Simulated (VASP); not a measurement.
# TiRh3 (Pm-3m) in VASP: single point with r2SCAN

Aim: the single point of TiRh3 with r2SCAN.

Program: VASP 6.6.1. These are calculated values, not measurements. Logs are shortened: lines on timing, memory, paths and dates and some standing lists are left out, and cuts for length are marked.

### Step 1. The cell of the first run

The structure is cubic, space group Pm-3m (No. 221). Conventional cell: a = 3.848 Å, b = 3.848 Å, c = 3.848 Å, α = 90.00°, β = 90.00°, γ = 90.00°. Ti (site symmetry m-3m) has 12 Rh at 2.72 Å within 3.6 Å. Rh (site symmetry 4/mmm) has 4 Ti at 2.72 Å and 8 Rh at 2.72 Å within 3.6 Å.

### Step 2. Single point, r2SCAN

Contents of POSCAR:

```
TiRh3
1.0
    3.8484042332      0.0000000000      0.0000000000
    0.0000000000      3.8484042332      0.0000000000
    0.0000000000      0.0000000000      3.8484042332
Ti Rh
1 3
Direct
    0.0000000000      0.0000000000      0.0000000000
    0.0000000000      0.5000000000      0.5000000000
    0.5000000000      0.0000000000      0.5000000000
    0.5000000000      0.5000000000      0.0000000000
```

Contents of INCAR.step1:

```
SYSTEM = TiRh3
PREC = Accurate ; ENCUT = 520
ISMEAR = 0 ; SIGMA = 0.1
LREAL = .False. ; LASPH = .True.
NELM = 80 ; NBANDS = 36
GGA = PE ; ALGO = Normal
EDIFF = 1E-4 ; LWAVE = .True.
LCHARG = .False.
```

Contents of INCAR.step2:

```
SYSTEM = TiRh3
PREC = Accurate ; ENCUT = 520
EDIFF = 1E-6 ; ISMEAR = 0
SIGMA = 0.1 ; LREAL = .False.
LASPH = .True. ; NELM = 80
ALGO = Normal ; ISIF = 2
LWAVE = .False. ; LCHARG = .True.
METAGGA = R2SCAN ; LMIXTAU = .True.
LELF = .True. ; LVHAR = .True.
NBANDS = 36 ; ISTART = 1
```

Contents of KPOINTS:

```
regular mesh
0
Gamma
  12 12 12
  0 0 0
```

Potentials or basis: VASP PAW PBE potentials, release 64 (Ti_sv, Rh_pv).

Started as:

```
cat potpaw_PBE.64/Ti_sv/POTCAR potpaw_PBE.64/Rh_pv/POTCAR > POTCAR
cp INCAR.step1 INCAR
mpirun -np 1 vasp_std > vasp.out
cp INCAR.step2 INCAR
mpirun -np 1 vasp_std > vasp.out
```

OUTCAR:

```text
SYSTEM = TiRh3
   PREC = Accurate
   ENCUT = 520
   EDIFF = 1E-6
   ISMEAR = 0
   LREAL = .False.
   LASPH = .True.
   NELM = 80
   ISIF = 2
   METAGGA = R2SCAN
   ISTART = 1

 ion  position               nearest neighbor table
   1  0.000  0.000  0.000-   2 2.72   3 2.72   4 2.72   2 2.72   3 2.72   2 2.72   4 2.72   2 2.72
                             3 2.72   4 2.72   3 2.72   4 2.72
   2  0.000  0.500  0.500-   1 2.72   3 2.72   4 2.72   1 2.72   4 2.72   1 2.72   3 2.72   1 2.72
                             3 2.72   4 2.72   4 2.72   3 2.72
   3  0.500  0.000  0.500-   1 2.72   2 2.72   4 2.72   1 2.72   4 2.72   2 2.72   4 2.72   4 2.72
                             1 2.72   2 2.72   1 2.72   2 2.72
   4  0.500  0.500  0.000-   1 2.72   2 2.72   3 2.72   2 2.72   3 2.72   1 2.72   3 2.72   3 2.72
                             1 2.72   2 2.72   2 2.72   1 2.72

  LATTYP: Found a simple cubic cell.
 ALAT       =     3.8484042332

  Lattice vectors:

 A1 = (   3.8484042332,   0.0000000000,   0.0000000000)
 A2 = (   0.0000000000,   3.8484042332,   0.0000000000)
 A3 = (   0.0000000000,   0.0000000000,   3.8484042332)

Analysis of symmetry for initial positions (statically):
=====================================================================
 Subroutine PRICEL returns:
 Original cell was already a primitive cell.

 Routine SETGRP: Setting up the symmetry group for a
 simple cubic supercell.

 Subroutine GETGRP returns: Found 48 space group operations
 (whereof 48 operations were pure point group operations)
 out of a pool of 48 trial point group operations.

The static configuration has the point symmetry O_h .

Analysis of symmetry for dynamics (positions and initial velocities):
=====================================================================
 Subroutine PRICEL returns:
 Original cell was already a primitive cell.

 Routine SETGRP: Setting up the symmetry group for a
 simple cubic supercell.

 Subroutine GETGRP returns: Found 48 space group operations
 (whereof 48 operations were pure point group operations)
 out of a pool of 48 trial point group operations.

The dynamic configuration has the point symmetry O_h .

 Subroutine INISYM returns: Found 48 space group operations
 (whereof 48 operations are pure point group operations),
 and found     1 'primitive' translations

----------------------------------------------------------------------------------------

                                     Primitive cell

  volume of cell :      56.9957

  direct lattice vectors                    reciprocal lattice vectors
     3.848404233  0.000000000  0.000000000     0.259847963  0.000000000  0.000000000
     0.000000000  3.848404233  0.000000000     0.000000000  0.259847963  0.000000000
     0.000000000  0.000000000  3.848404233     0.000000000  0.000000000  0.259847963

  length of vectors
     3.848404233  3.848404233  3.848404233     0.259847963  0.259847963  0.259847963

  position of ions in fractional coordinates (direct lattice)
     0.000000000  0.000000000  0.000000000
     0.000000000  0.500000000  0.500000000
     0.500000000  0.000000000  0.500000000
     0.500000000  0.500000000  0.000000000

  ion indices of the primitive-cell ions
   primitive index   ion index
                 1           1
                 2           2
                 3           3
                 4           4

----------------------------------------------------------------------------------------

 KPOINTS: regular mesh

Automatic generation of k-mesh.
 Grid dimensions read from file:
 generate k-points for:   12   12   12

 Generating k-lattice:

  Cartesian coordinates                     Fractional coordinates (reciprocal lattice)
     0.021653997  0.000000000  0.000000000     0.083333333  0.000000000  0.000000000
     0.000000000  0.021653997  0.000000000     0.000000000  0.083333333  0.000000000
     0.000000000  0.000000000  0.021653997     0.000000000  0.000000000  0.083333333

  Length of vectors
     0.021653997  0.021653997  0.021653997

  Shift w.r.t. Gamma in fractional coordinates (k-lattice)
     0.000000000  0.000000000  0.000000000

 Subroutine IBZKPT returns following result:
 ===========================================

 Found     84 irreducible k-points:

 Following reciprocal coordinates:
            Coordinates               Weight
  0.000000  0.000000  0.000000      1.000000
  0.083333  0.000000  0.000000      6.000000
  0.166667  0.000000  0.000000      6.000000
  0.250000  0.000000  0.000000      6.000000
  0.333333  0.000000  0.000000      6.000000
  0.416667  0.000000  0.000000      6.000000
[... 16 lines left out ...]
  0.333333  0.333333  0.000000     12.000000
  0.416667  0.333333  0.000000     24.000000
 [... further k-points ...]
   k-points           NKPTS =     84   k-points in BZ     NKDIM =     84   number of bands    NBANDS=     36
   number of dos      NEDOS =    301   number of ions     NIONS =      4
   total plane-waves  NPLWV =  27000
   dimension x,y,z NGX =    30 NGY =   30 NGZ =   30
   dimension x,y,z NGXF=    60 NGYF=   60 NGZF=   60
   ions per type =               1   3
   NGX,Y,Z   is equivalent  to a cutoff of  12.96, 12.96, 12.96 a.u.
   NGXF,Y,Z  is equivalent  to a cutoff of  25.92, 25.92, 25.92 a.u.
 SYSTEM =  TiRh3
   PREC   = accura    normal or accurate (medium, high low for compatibility)
   ISTART =      1    job   : 0-new  1-cont  2-samecut
   ICHARG =      0    charge: 1-file 2-atom 10-const
   ISPIN  =      1    spin polarized calculation?
   LNONCOLLINEAR =      F non collinear calculations
   LSORBIT =      F    spin-orbit coupling
   LASPH  =      T    aspherical Exc in radial PAW
   ENCUT  =  520.0 eV  38.22 Ry    6.18 a.u.   7.16  7.16  7.16*2*pi/ulx,y,z
   NELM   =     80;   NELMIN=  2; NELMDL=  0     # of ELM steps
   EDIFF  = 0.1E-05   stopping-criterion for ELM
   LREAL  =      F    real-space projection
   EDIFFG = 0.1E-04   stopping-criterion for IOM
   NSW    =      0    number of steps for IOM
   IBRION =     -1    ionic relax: 0-MD 1-quasi-New 2-CG
   NFREE  =      0    steps in history (QN), initial steepest desc. (CG)
   ISIF   =      2    stress and relaxation
   ISYM   =      2    0-nonsym 1-usesym 2-fastsym
   POTIM  = 0.5000    time-step for ionic-motion
   TEBEG  =    0.0;   TEEND  =   0.0 temperature during run
   PSTRESS=    0.0 pullay stress
   NELECT =      57.0000    total number of electrons
   NUPDOWN=      -1.0000    fix difference up-down
   EMIN   =  10.00;   EMAX   =-10.00  energy-range for DOS
   EFERMI =   0.00;   METHOD = LEGACY
   ISMEAR =     0;   SIGMA  =   0.10  broadening in eV -4-tet -1-fermi 0-gaus
   EFERMI_NEDOS =   21; number of points for ismear=-14 and -15
   IALGO  =     38    algorithm
   IMIX   =      4    mixing-type and parameters
     AMIX     =   0.40;   BMIX     =  1.00
     AMIX_MAG =   1.60;   BMIX_MAG =  1.00
  volume/ion in A,a.u.               =      14.25        96.16
  Fermi-wavevector in a.u.,A,eV,Ry     =   1.637140  3.093746 36.466698  2.680227
  Thomas-Fermi vector in A             =   2.728329
   LORBIT       =      0    0 simple, 1 ext, 2 COOP (PROOUT), +10 PAW based schemes
   METAGGA = R2SCAN    functional components
   LHFCALC =     F    Hartree Fock is set to
   AEXX    =    0.0000 exact exchange contribution
   IVDW    =     0    specifies the selected vdW correction
   LEPSILON=     F    determine dielectric tensor
   LRPA    =     F    only Hartree local field effects (RPA)
 non-spin polarized calculation
 Gauss-broadening in eV      SIGMA  =   0.10
  energy-cutoff  :      520.00
  volume of cell :       57.00
 maximum number of plane-waves:      1568
 NGX is ok and might be reduce to    30
   NGX = 15   NGY = 15   NGZ = 15

 number of electron      57.0000042 magnetization

 Free energy of the ion-electron system (eV)
  ---------------------------------------------------
  ext. energy  EPLUGINS =         0.00000000
  ---------------------------------------------------
  free energy    TOTEN  =       -88.05383984 eV

  energy without entropy =      -88.03652878  energy(sigma->0) =      -88.04518431

 E-fermi :  10.8126     XC(G=0): -14.6027

 val. band max:       10.8104356452   @ k =   0.3333   0.2500   0.1667
 cond. band min:      10.8175875308   @ k =   0.5000   0.0000   0.0000
 fundamental gap:      0.0071518856
 Fermi energy:        10.8125548631

 k-point     1 :       0.0000    0.0000    0.0000
  band No.  band energies     occupation
      1     -48.6560      2.00000
      2     -37.1100      2.00000
      3     -37.1100      2.00000
      4     -37.1100      2.00000
      5     -36.8250      2.00000
      6     -36.8250      2.00000
[... 28 lines left out ...]
     35      14.5071      0.00000
     36      14.5071      0.00000

 k-point     2 :       0.0833    0.0000    0.0000
  band No.  band energies     occupation
      1     -48.6560      2.00000
      2     -37.1053      2.00000
      3     -37.1053      2.00000
      4     -37.1023      2.00000
      5     -36.8264      2.00000
      6     -36.8264      2.00000
[... 28 lines left out ...]
     35      14.2048      0.00000
     36      15.2347      0.00000

 k-point     3 :       0.1667    0.0000    0.0000
  band No.  band energies     occupation
      1     -48.6561      2.00000
      2     -37.0918      2.00000
      3     -37.0918      2.00000
      4     -37.0799      2.00000
      5     -36.8308      2.00000
      6     -36.8308      2.00000
[... 28 lines left out ...]
     35      14.0984      0.00000
     36      16.2999      0.00000

 k-point     4 :       0.2500    0.0000    0.0000
  band No.  band energies     occupation
      1     -48.6563      2.00000
      2     -37.0714      2.00000
      3     -37.0714      2.00000
      4     -37.0441      2.00000
      5     -36.8386      2.00000
      6     -36.8386      2.00000
[... 28 lines left out ...]
     35      14.0880      0.00000
     36      17.4543      0.00000

 k-point     5 :       0.3333    0.0000    0.0000
  band No.  band energies     occupation
      1     -48.6565      2.00000
      2     -37.0477      2.00000
      3     -37.0477      2.00000
      4     -36.9976      2.00000
      5     -36.8498      2.00000
      6     -36.8498      2.00000
[... 655 lines left out ...]
 k-point    22 :       0.5000    0.2500    0.0000
  band No.  band energies     occupation
      1     -48.6562      2.00000
      2     -37.0337      2.00000
      3     -37.0149      2.00000
      4     -36.9704      2.00000
      5     -36.8729      2.00000
      6     -36.8659      2.00000
[... 28 lines left out ...]
     35      13.1836      0.00000
     36      17.5595      0.00000

 k-point    23 :       0.3333    0.3333    0.0000
  band No.  band energies     occupation
      1     -48.6561      2.00000
      2     -37.0738      2.00000
      3     -36.9837      2.00000
      4     -36.9766      2.00000
      5     -36.9115      2.00000
      6     -36.8550      2.00000
[... 28 lines left out ...]
     35      14.4928      0.00000
     36      15.5596      0.00000

 k-point    24 :       0.4167    0.3333    0.0000
  band No.  band energies     occupation
      1     -48.6560      2.00000
      2     -37.0631      2.00000
      3     -37.0158      2.00000
      4     -36.9495      2.00000
      5     -36.8911      2.00000
      6     -36.8609      2.00000
[... 28 lines left out ...]
     35      14.0548      0.00000
     36      15.9540      0.00000

 [... further k-points ...]

------------------------ aborting loop because EDIFF is reached ----------------------------------------

  FORCE on cell =-STRESS in cart. coord.  units (eV):
  Direction    XX          YY          ZZ          XY          YZ          ZX
  --------------------------------------------------------------------------------------
  -------------------------------------------------------------------------------------
  Total       -1.4959640     -1.4959640     -1.4959640      0.0000000      0.0000000      0.0000000
  in kB      -42.0522916    -42.0522916    -42.0522916      0.0000000      0.0000000      0.0000000
  external PRESSURE =     -42.0522916 kB  Pullay stress =       0.0000000 kB

 VOLUME and BASIS-vectors are now :
 -----------------------------------------------------------------------------
  energy-cutoff  :      520.00
  volume of cell :       57.00
      direct lattice vectors                 reciprocal lattice vectors
     3.848404233  0.000000000  0.000000000     0.259847963  0.000000000  0.000000000
     0.000000000  3.848404233  0.000000000     0.000000000  0.259847963  0.000000000
     0.000000000  0.000000000  3.848404233     0.000000000  0.000000000  0.259847963

 POSITION                                       TOTAL-FORCE (eV/Angst)
 -----------------------------------------------------------------------------------
      0.00000      0.00000      0.00000         0.000000      0.000000      0.000000
      0.00000      1.92420      1.92420         0.000000      0.000000      0.000000
      1.92420      0.00000      1.92420         0.000000      0.000000      0.000000
      1.92420      1.92420      0.00000         0.000000      0.000000      0.000000
 -----------------------------------------------------------------------------------
    total drift:                                0.000000      0.000000     -0.000000

  FREE ENERGIE OF THE ION-ELECTRON SYSTEM (eV)
  ---------------------------------------------------
  free  energy   TOTEN  =       -88.0538398365 eV

  energy  without entropy=      -88.0365287784  energy(sigma->0) =      -88.04518431
```

Wall time 4.5 min (1 thread of Intel Xeon 6975P-C (Granite Rapids), shared host); peak memory 0.27 GiB.

Results:

```
Free energy : -88.0538 eV
Pressure    : -4.2 GPa
```

Levels at points of the mesh, in eV from the Fermi level:
```tsv
k point	band 27	band 28	band 29	band 30	band 31	band 32
(0.00, 0.00, 0.00)	1.33	1.33	1.33	2.70	2.70	3.30
(0.50, 0.00, 0.00)	-1.14	-0.95	0.01	1.10	1.10	1.34
(0.50, 0.50, 0.00)	-1.60	-1.12	-0.85	-0.72	1.49	1.49
(0.50, 0.50, 0.50)	0.89	0.89	1.05	1.05	1.05	1.19
```

Caveat: the PAW data sets were made with another functional, which shifts forces and pressure a little.
